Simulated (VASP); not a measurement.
# Hf6PO16 (a cell with a defect) in VASP: further runs

Hf6PO16 (a cell with a defect) is run at these levels: PBE, LDA; tasks: single point.

Everything below comes from runs of VASP 6.6.1. Logs are shortened: lines on timing, memory, paths and dates and some standing lists are left out, and cuts for length are marked.

### Step 1. The cell of the first run

The cell holds a defect, 23 atoms: a = 7.192 Å, b = 7.352 Å, c = 7.330 Å, α = 58.66°, β = 60.82°, γ = 60.52°.

### Step 2. Single point, PBE

INCAR

```
SYSTEM = Hf6PO16
ALGO     = Normal         ! electronic algorithm
EDIFF    = 1E-6           ! SCF threshold, eV
ENCUT    = 520            ! plane-wave cutoff, eV
GGA      = PE             ! functional
GGA_COMPAT= .FALSE.      
ISIF     = 2              ! what is computed and relaxed
ISMEAR   = -1             ! smearing method
LASPH    = .TRUE.         ! aspherical terms in the spheres
LCHARG   = .FALSE.        ! write CHGCAR
LREAL    = .FALSE.        ! projectors in reciprocal space
LWAVE    = .FALSE.        ! write WAVECAR
NBANDS   = 98             ! bands
NELECT   = 164.0        
NELM     = 120            ! most SCF steps
PREC     = Accurate       ! precision mode
SIGMA    = 0.01           ! smearing width, eV
```

KPOINTS

```
k-points
0
G
  1 1 1
  0 0 0
```

POSCAR

```
Hf6PO16
1.0
    0.0000000000      5.0697034780      5.1017273329
    5.2943205230      0.0000000000      5.1017273329
    5.2943205230      5.0697034780      0.0000000000
Hf P O
6 1 16
Direct
    0.2253908745     -0.0052267159     -0.0056188034
    0.7725036113      0.9887882381      0.4669809489
    0.2173209804      0.0661660313      0.4491161108
    0.7192421993      0.5230493156      0.0167667014
    0.2344845598      0.5048961969      0.5058036208
    0.7174435744      0.9889358274      0.9892008613
    0.3164918591      0.4928813125      0.9599008005
   -0.0390923647      0.2352483322      0.1366545192
    0.5359787276      0.9321978427      0.4372831625
    0.2874911588      0.4326221732      0.8026135224
    0.9281614315      0.9137202324      0.1592976981
    0.1853951150      0.4087913689      0.2213046107
    0.5837749205      0.9124062450      0.8124425856
    0.3770965970      0.6636151948      0.1714983791
    0.8816635002      0.1033931686      0.6602997067
    0.1215450035      0.8381083598      0.4612471865
    0.5702757320      0.3661679646      0.9512853537
    0.3838774666      0.0494868037      0.1298024822
    0.8885927075      0.5851786649      0.6787200571
    0.1878111010      0.1883423863      0.6822451826
    0.8099674836      0.6643029924      0.1063974835
    0.2636123336      0.7471736229      0.8499981646
    0.5610350526      0.3060377184      0.4089298183
```

Potentials or basis: VASP PAW PBE potentials, release 64 (Hf_pv, P, O).

Run with:

```sh
$ cat potpaw_PBE.64/Hf_pv/POTCAR potpaw_PBE.64/P/POTCAR potpaw_PBE.64/O/POTCAR > POTCAR
$ mpirun -np 1 vasp_gam > vasp.out
```

OUTCAR:

```text
SYSTEM = Hf6PO16
   EDIFF = 1E-6
   ENCUT = 520
   GGA = PE
   ISIF = 2
   ISMEAR = -1
   LASPH = .TRUE.
   LREAL = .FALSE.
   NELECT = 164.0
   NELM = 120
   PREC = Accurate

 ion  position               nearest neighbor table
   1  0.225  0.995  0.994-  20 2.04  14 2.07  11 2.09  18 2.10   8 2.12  13 2.18  22 2.40  16 2.80
                             2 3.40   6 3.50   4 3.54   5 3.60   3 3.60   5 3.60   6 3.69   3 3.78
   2  0.773  0.989  0.467-  23 2.01   9 2.07  13 2.12  16 2.18  11 2.21   8 2.37  19 2.44  15 2.51
                             1 3.40   3 3.45   5 3.47   4 3.57   6 3.65   4 3.68   6 3.71   3 3.81
   3  0.217  0.066  0.449-   9 1.98  16 2.05  18 2.09  15 2.11  12 2.15  20 2.20  22 2.69   7 3.35
                             2 3.45   5 3.53   6 3.58   1 3.60   1 3.78   2 3.81   6 3.84   5 3.87
   4  0.719  0.523  0.017-  21 1.93   8 2.05  19 2.06  14 2.10  17 2.24  13 2.37  23 2.44   7 3.24
                             6 3.32   1 3.54   2 3.57   5 3.58   2 3.68   5 3.78   1 3.81
   5  0.234  0.505  0.506-  14 2.04  23 2.06  16 2.06  19 2.10  20 2.10  10 2.14  12 2.73   2 3.47
                             3 3.53   4 3.58   1 3.60   1 3.60   4 3.78   3 3.87
   6  0.717  0.989  0.989-  21 1.93  15 2.00  18 2.01  11 2.11  13 2.33  17 2.34   9 2.76   4 3.32
                             7 3.37   1 3.50   3 3.58   2 3.65   1 3.69   2 3.71   3 3.84
   7  0.316  0.493  0.960-  22 1.52  10 1.56  17 1.57  12 1.59   4 3.24   3 3.35   6 3.37
   8  0.961  0.235  0.137-   4 2.05   1 2.12   2 2.37
   9  0.536  0.932  0.437-   3 1.98   2 2.07   6 2.76
  10  0.287  0.433  0.803-   7 1.56   5 2.14
  11  0.928  0.914  0.159-   1 2.09   6 2.11   2 2.21
  12  0.185  0.409  0.221-   7 1.59   3 2.15   5 2.73
  13  0.584  0.912  0.812-   2 2.12   1 2.18   6 2.33   4 2.37
  14  0.377  0.664  0.171-   5 2.04   1 2.07   4 2.10
  15  0.882  0.103  0.660-   6 2.00   3 2.11   2 2.51
  16  0.122  0.838  0.461-   3 2.05   5 2.06   2 2.18   1 2.80
  17  0.570  0.366  0.951-   7 1.57   4 2.24   6 2.34
  18  0.384  0.049  0.130-   6 2.01   3 2.09   1 2.10
  19  0.889  0.585  0.679-   4 2.06   5 2.10   2 2.44
  20  0.188  0.188  0.682-   1 2.04   5 2.10   3 2.20
  21  0.810  0.664  0.106-   4 1.93   6 1.93
  22  0.264  0.747  0.850-   7 1.52   1 2.40   3 2.69
  23  0.561  0.306  0.409-   2 2.01   5 2.06   4 2.44

  LATTYP: Found a face centered orthorhombic cell.
 ALAT       =    10.1394069560
 B/A-ratio  =     1.0063167116
 C/A-ratio  =     1.0443057559

  Lattice vectors:

 A1 = (  -5.2943205230,   0.0000000000,  -5.1017273329)
 A2 = (  -5.2943205230,   5.0697034780,   0.0000000000)
 A3 = (   0.0000000000,   5.0697034780,  -5.1017273329)

Analysis of symmetry for initial positions (statically):
=====================================================================
 Subroutine PRICEL returns:
 Original cell was already a primitive cell.

 Routine SETGRP: Setting up the symmetry group for a
[... 150 lines left out ...]
   NUPDOWN=      -1.0000    fix difference up-down
   EMIN   =  10.00;   EMAX   =-10.00  energy-range for DOS
   EFERMI =   0.00;   METHOD = LEGACY
   ISMEAR =    -1;   SIGMA  =   0.01  broadening in eV -4-tet -1-fermi 0-gaus
   EFERMI_NEDOS =   21; number of points for ismear=-14 and -15
   IALGO  =     38    algorithm
   IMIX   =      4    mixing-type and parameters
     AMIX     =   0.40;   BMIX     =  1.00
     AMIX_MAG =   1.60;   BMIX_MAG =  1.00
  volume/ion in A,a.u.               =      11.91        80.35
  Fermi-wavevector in a.u.,A,eV,Ry     =   1.379885  2.607604 25.906602  1.904082
  Thomas-Fermi vector in A             =   2.504813
   LORBIT       =      0    0 simple, 1 ext, 2 COOP (PROOUT), +10 PAW based schemes
   GGA     = PE    functional components
   LHFCALC =     F    Hartree Fock is set to
   AEXX    =    0.0000 exact exchange contribution
   IVDW    =     0    specifies the selected vdW correction
   LEPSILON=     F    determine dielectric tensor
   LRPA    =     F    only Hartree local field effects (RPA)
 non-spin polarized calculation
  energy-cutoff  :      520.00
  volume of cell :      273.87
 maximum number of plane-waves:      3694
 NGX is ok and might be reduce to    54
   NGX = 27   NGY = 27   NGZ = 27

 number of electron     163.9999991 magnetization

 Free energy of the ion-electron system (eV)
  ---------------------------------------------------
  ext. energy  EPLUGINS =         0.00000000
  ---------------------------------------------------
  free energy    TOTEN  =      -201.28065141 eV

  energy without entropy =     -201.28065141  energy(sigma->0) =     -201.28065141

 E-fermi :   3.2568     XC(G=0): -10.9714

 val. band max:        2.9291217688   @ k =   0.0000   0.0000   0.0000
 cond. band min:       6.5198025739   @ k =   0.0000   0.0000   0.0000
 fundamental gap:      3.5906808051
 Fermi energy:         3.2568288544

 k-point     1 :       0.0000    0.0000    0.0000
  band No.  band energies     occupation
      1     -27.3821      2.00000
      2     -27.2734      2.00000
      3     -27.1384      2.00000
      4     -27.1130      2.00000
      5     -27.0510      2.00000
      6     -27.0374      2.00000
[... 86 lines left out ...]
     93       8.5555      0.00000
     94       8.6271      0.00000
 [bands above 94 left out]

------------------------ aborting loop because EDIFF is reached ----------------------------------------

  FORCE on cell =-STRESS in cart. coord.  units (eV):
  Direction    XX          YY          ZZ          XY          YZ          ZX
  --------------------------------------------------------------------------------------
  -------------------------------------------------------------------------------------
  Total       30.5504347     18.3747467     36.5643227     -7.8901557      6.2522558     10.4151614
  in kB      178.7260877    107.4959035    213.9085222    -46.1589718     36.5769335     60.9307550
  external PRESSURE =     166.7101711 kB  Pullay stress =       0.0000000 kB

 VOLUME and BASIS-vectors are now :
 -----------------------------------------------------------------------------
  energy-cutoff  :      520.00
  volume of cell :      273.87
      direct lattice vectors                 reciprocal lattice vectors
     0.000000000  5.069703478  5.101727333    -0.094440825  0.098625098  0.098006022
     5.294320523  0.000000000  5.101727333     0.094440825 -0.098625098  0.098006022
     5.294320523  5.069703478  0.000000000     0.094440825  0.098625098 -0.098006022

 POSITION                                       TOTAL-FORCE (eV/Angst)
 -----------------------------------------------------------------------------------
     10.53122      6.18388      6.22494         0.269206      0.217485     -0.028045
      7.70731      6.28382      8.98563         0.131886     -0.071416      0.011607
      2.72807      3.37864      1.44627        -0.213910     -0.040862      0.242570
      2.85796      3.73135      6.33783         0.078959      0.114080      0.230952
      5.35097      3.75304      3.77212         0.169894     -0.071452     -0.057457
     10.47289      8.65218      8.70548        -0.095458      0.116626      0.100238
[... 15 lines left out ...]
      8.45594      5.64568      5.15675         0.017403      0.052615     -0.000684
      3.78527      4.91743      4.42357        -0.080195      0.000076      0.018262
 -----------------------------------------------------------------------------------
    total drift:                                0.000169      0.000038      0.000129

  FREE ENERGIE OF THE ION-ELECTRON SYSTEM (eV)
  ---------------------------------------------------
  free  energy   TOTEN  =      -201.2806514122 eV

  energy  without entropy=     -201.2806514122  energy(sigma->0) =     -201.28065141
```

stdout:

```text
POSCAR found type information on POSCAR HfP O
 POSCAR found :  3 types and      23 ions
 scaLAPACK will be used
 -----------------------------------------------------------------------------
|                                                                             |
|                                                                             |
|     You have a (more or less) 'large supercell' and for larger cells it     |
|     might be more efficient to use real-space projection operators.         |
|     Therefore, try LREAL= Auto in the INCAR file.                           |
|     Mind: For very accurate calculation, you might also keep the            |
|     reciprocal projection scheme (i.e. LREAL=.FALSE.).                      |
|                                                                             |
 -----------------------------------------------------------------------------

 LDA part: xc-table for (Slater+PW92), standard interpolation
 POSCAR, INCAR and KPOINTS ok, starting setup
 FFT: planning ... GRIDC
 FFT: planning ... GRID_SOFT
 FFT: planning ... GRID
 WAVECAR not read
 entering main loop
 the old and the new charge density differ
 old charge density:   161.00000 new  164.00000
    0.140E+02
```

Wall time 81 s (1 thread of Intel Xeon 8481C, shared host); peak memory 0.4 GiB.

What came out:

```yaml
Free_energy: -201.2807 eV
Largest_force: 0.347 eV/Å
```

Forces on the atoms (eV/Å):
```
Hf   0.269  0.217 -0.028
Hf   0.132 -0.071  0.012
Hf  -0.214 -0.041  0.243
Hf   0.079  0.114  0.231
Hf   0.170 -0.071 -0.057
Hf  -0.095  0.117  0.100
P   -0.076 -0.017 -0.037
O   -0.087 -0.013 -0.120
O    0.160 -0.176  0.160
O   -0.160  0.019  0.199
O   -0.182 -0.103  0.132
O   -0.096  0.162 -0.192
O    0.039  0.149 -0.110
O    0.031  0.102 -0.039
O   -0.029 -0.006 -0.095
O    0.028  0.000 -0.043
O    0.147 -0.117 -0.173
O   -0.067 -0.125 -0.077
O   -0.011  0.030  0.026
O   -0.045  0.011  0.001
O    0.072 -0.233 -0.150
O    0.017  0.053 -0.001
O   -0.080  0.000  0.018
```

Levels at points of the mesh, in eV from the Fermi level:
| k point | band 79 | band 80 | band 81 | band 82 | band 83 | band 84 | band 85 | band 86 |
| --- | --- | --- | --- | --- | --- | --- | --- | --- |
| (0.00, 0.00, 0.00) | -0.78 | -0.68 | -0.37 | -0.33 | 3.26 | 3.82 | 4.03 | 4.34 |

Caveat: the k points lie up to 1.06 Å⁻¹ apart, too coarse for converged energies, forces and pressures; the cell carries a net charge on a neutralising background, which shifts energy and pressure; the cell is charged against a uniform background, so pressure and absolute levels hang on convention; spin-orbit coupling is left out, which moves the levels of the heavy elements.

### Step 3. Single point, PBE, collinear spin

INCAR

```
PREC     = Accurate       # precision mode
ENCUT    = 520            # plane-wave cutoff, eV
EDIFF    = 1E-6           # SCF threshold, eV
ISMEAR   = -1             # smearing method
SIGMA    = 0.01           # smearing width, eV
LREAL    = False          # projectors in reciprocal space
LASPH    = True           # aspherical terms in the spheres
NELM     = 200            # most SCF steps
ALGO     = Normal         # electronic algorithm
ISIF     = 2              # what is computed and relaxed
LWAVE    = False          # write WAVECAR
LCHARG   = False          # write CHGCAR
ISPIN    = 2              # spin polarisation
MAGMOM   = 0 0 -0.01 0 0 -0.01 -0.01 0.26 0.57 0.36 0.04 0.06 0.06 0.05 0.02 0.03 0.18 0.23 0.11 0.31 0.66 0.04 0.03 # initial moments
LORBIT   = 11             # projections on sites
NUPDOWN  = 3.0            # fixed moment
LMAXMIX  = 4              # l up to which the mixer works
GGA      = PE             # functional
NBANDS   = 102            # bands
GGA_COMPAT= False
```

KPOINTS

```
Automatic mesh
0
Gamma
  1 1 1
```

POSCAR

```
Hf6PO16
1.0
    0.0000000000      5.0697034780      5.1017273329
    5.2943205230      0.0000000000      5.1017273329
    5.2943205230      5.0697034780      0.0000000000
Hf P O
6 1 16
Direct
    0.2535663880      0.0211702690      0.0006018708
    0.7739756084      0.9924919900      0.4882005381
    0.2255626175      0.0513015508      0.4593740789
    0.6911291533      0.5282152588      0.0041350204
    0.2387638259      0.4990866845      0.4697089432
    0.7833274328      0.9622882821      0.9693689179
    0.2472494375      0.4631078960      0.9863187261
    0.0593432442      0.3246361475      0.0872126928
    0.5282901066      0.8911813243      0.5161565901
    0.3335736945      0.3888442733      0.7671757754
    0.9020927351      1.0337513125      0.1195988386
    0.1896800575      0.3944274714      0.2701072496
    0.6047430601      0.8940974887      0.8262849987
    0.3583710456      0.6858121677      0.1377389626
    0.8805516428      0.1100331380      0.6302428599
    0.1265875901      0.8564828435      0.4093941050
    0.5066607539      0.4257427191      0.9314222514
    0.4455137330      0.0342453676      0.1437314771
    0.9171559256      0.5603663177      0.6878369146
    0.2149419995      0.1548018091      0.6861713148
    0.7431423867      0.6548295806      0.1742457215
    0.1186345062      0.7197935150      0.8940280326
    0.5858804767      0.3099575499      0.3554199074
```

Potentials or basis: VASP PAW PBE potentials, release 64 (Hf_pv, P, O).

Run with:

```sh
$ cat potpaw_PBE.64/Hf_pv/POTCAR potpaw_PBE.64/P/POTCAR potpaw_PBE.64/O/POTCAR > POTCAR
$ mpirun -np 1 vasp_gam > vasp.out
```

It took 3.2 min on 1 thread of Intel Xeon 8481C, shared host; peak memory 0.54 GiB.

Results (log left out):

```
Free energy                                           : -208.6611 eV
Pressure                                              : -1.1 GPa
Largest force                                         : 0.508 eV/Å
Net moment                                            : 3.00 μB per cell
Site moments                                          : Hf -0.01, -0.02, -0.03 (each value once); P -0.01; O +0.24, +0.48, +0.34, +0.03, +0.06, +0.05, +0.04, +0.02, +0.18, +0.20, +0.09, +0.26, +0.56 (each value once) μB
Valence electrons inside the program's atomic spheres : Hf 8.35, 8.36, 8.44, 8.29, 8.32, 8.42; P 2.21; O 5.03, 4.95, 5.02, 5.06, 5.11, 5.12, 5.16, 5.09, 5.10, 5.08, 5.04, 4.92, 5.15 (each value once)
```

Forces in eV/Å, atoms in the order of the input:
```
Hf   0.045 -0.063  0.354
Hf   0.143 -0.022  0.139
Hf   0.002 -0.235  0.271
Hf   0.239 -0.086 -0.044
Hf  -0.155 -0.248 -0.112
Hf  -0.092  0.163  0.242
P   -0.047  0.008 -0.065
O   -0.030  0.104 -0.026
O    0.144 -0.038  0.143
O   -0.067  0.036 -0.075
O   -0.053  0.088 -0.132
O    0.080  0.442 -0.237
O   -0.081 -0.040 -0.240
O    0.116  0.026  0.009
O   -0.181  0.138 -0.160
O    0.087  0.059  0.098
O   -0.136 -0.174 -0.006
O    0.068  0.027 -0.259
O    0.031  0.039  0.059
O   -0.080  0.049 -0.173
O   -0.126 -0.207  0.203
O    0.104 -0.123 -0.053
O   -0.010  0.057  0.065
```

Stress tensor (GPa, compression positive):
```
 1.28  0.22  1.09
 0.22 -5.22  0.19
 1.09  0.19  0.62
```

Caveat: the k points lie up to 1.06 Å⁻¹ apart, too coarse for converged energies, forces and pressures; spin-orbit coupling is left out, which moves the levels of the heavy elements; the total moment is fixed, so each spin has its own Fermi level and the state may be an excited one.

### Step 4. Single point, PBE

INCAR

```
SYSTEM = Hf6PO16
ALGO = Normal
EDIFF = 1E-6
ENCUT = 520
GGA = PE
GGA_COMPAT = .False.
ISIF = 2
ISMEAR = 0
LASPH = .True.
LCHARG = .False.
LREAL = .False.
LWAVE = .False.
NBANDS = 98
NELECT = 164.0
NELM = 120
PREC = Accurate
SIGMA = 0.01
```

KPOINTS

```
Automatic mesh
0
Gamma
  1 1 1
  0.25 0.25 0.25
```

POSCAR

```
Hf6PO16
1.0
    0.0000000000      5.0697034800      5.1017273300
    5.2943205200      0.0000000000      5.1017273300
    5.2943205200      5.0697034800      0.0000000000
Hf P O
6 1 16
Direct
    0.2253908745     -0.0052267159     -0.0056188034
    0.7725036113      0.9887882381      0.4669809489
    0.2173209804      0.0661660313      0.4491161108
    0.7192421993      0.5230493156      0.0167667014
    0.2344845598      0.5048961969      0.5058036208
    0.7174435744      0.9889358274      0.9892008613
    0.3164918591      0.4928813125      0.9599008005
   -0.0390923647      0.2352483322      0.1366545192
    0.5359787276      0.9321978427      0.4372831625
    0.2874911588      0.4326221732      0.8026135224
    0.9281614315      0.9137202324      0.1592976981
    0.1853951150      0.4087913689      0.2213046107
    0.5837749205      0.9124062450      0.8124425856
    0.3770965970      0.6636151948      0.1714983791
    0.8816635002      0.1033931686      0.6602997067
    0.1215450035      0.8381083598      0.4612471865
    0.5702757320      0.3661679646      0.9512853537
    0.3838774666      0.0494868037      0.1298024822
    0.8885927075      0.5851786649      0.6787200571
    0.1878111010      0.1883423863      0.6822451826
    0.8099674836      0.6643029924      0.1063974835
    0.2636123336      0.7471736229      0.8499981646
    0.5610350526      0.3060377184      0.4089298183
```

Run with:

```sh
$ cat potpaw_PBE.64/Hf_pv/POTCAR potpaw_PBE.64/P/POTCAR potpaw_PBE.64/O/POTCAR > POTCAR
$ mpirun -np 1 vasp_std > vasp.out
```

Wall time 4.3 min (1 thread of Intel Xeon (Emerald Rapids), shared host); peak memory 0.45 GiB.

It converged, with:

```yaml
Free_energy: -201.7258 eV
Largest_force: 0.278 eV/Å
```

Forces in eV/Å, atoms in the order of the input:
```
Hf   0.164  0.176 -0.006
Hf   0.053 -0.005 -0.167
Hf   0.017  0.227  0.088
Hf   0.140  0.107  0.089
Hf   0.096  0.093 -0.232
Hf  -0.013  0.269  0.034
P   -0.109  0.003 -0.105
O   -0.085 -0.051 -0.143
O    0.089 -0.103  0.153
O   -0.092 -0.010  0.075
O   -0.114 -0.217  0.131
O   -0.119  0.047 -0.093
O   -0.034  0.067  0.036
O   -0.030  0.010 -0.044
O   -0.012 -0.094 -0.038
O    0.025  0.050  0.050
O    0.048 -0.023 -0.057
O   -0.052 -0.203 -0.071
O    0.031 -0.036  0.126
O   -0.109 -0.091  0.056
O   -0.002 -0.191 -0.077
O    0.119 -0.089  0.028
O   -0.009  0.067  0.166
```

Levels at points of the mesh, in eV from the Fermi level:
```
           k point  band 80  band 81  band 82  band 83  band 84  band 85
(0.25, 0.25, 0.25)    -0.43    -0.15    -0.06     3.79     4.22     4.30
```

Caveat: the cell carries a net charge on a neutralising background, which shifts energy and pressure; the cell is charged against a uniform background, so pressure and absolute levels hang on convention; spin-orbit coupling is left out, which moves the levels of the heavy elements.

[end of part 1 of 2]
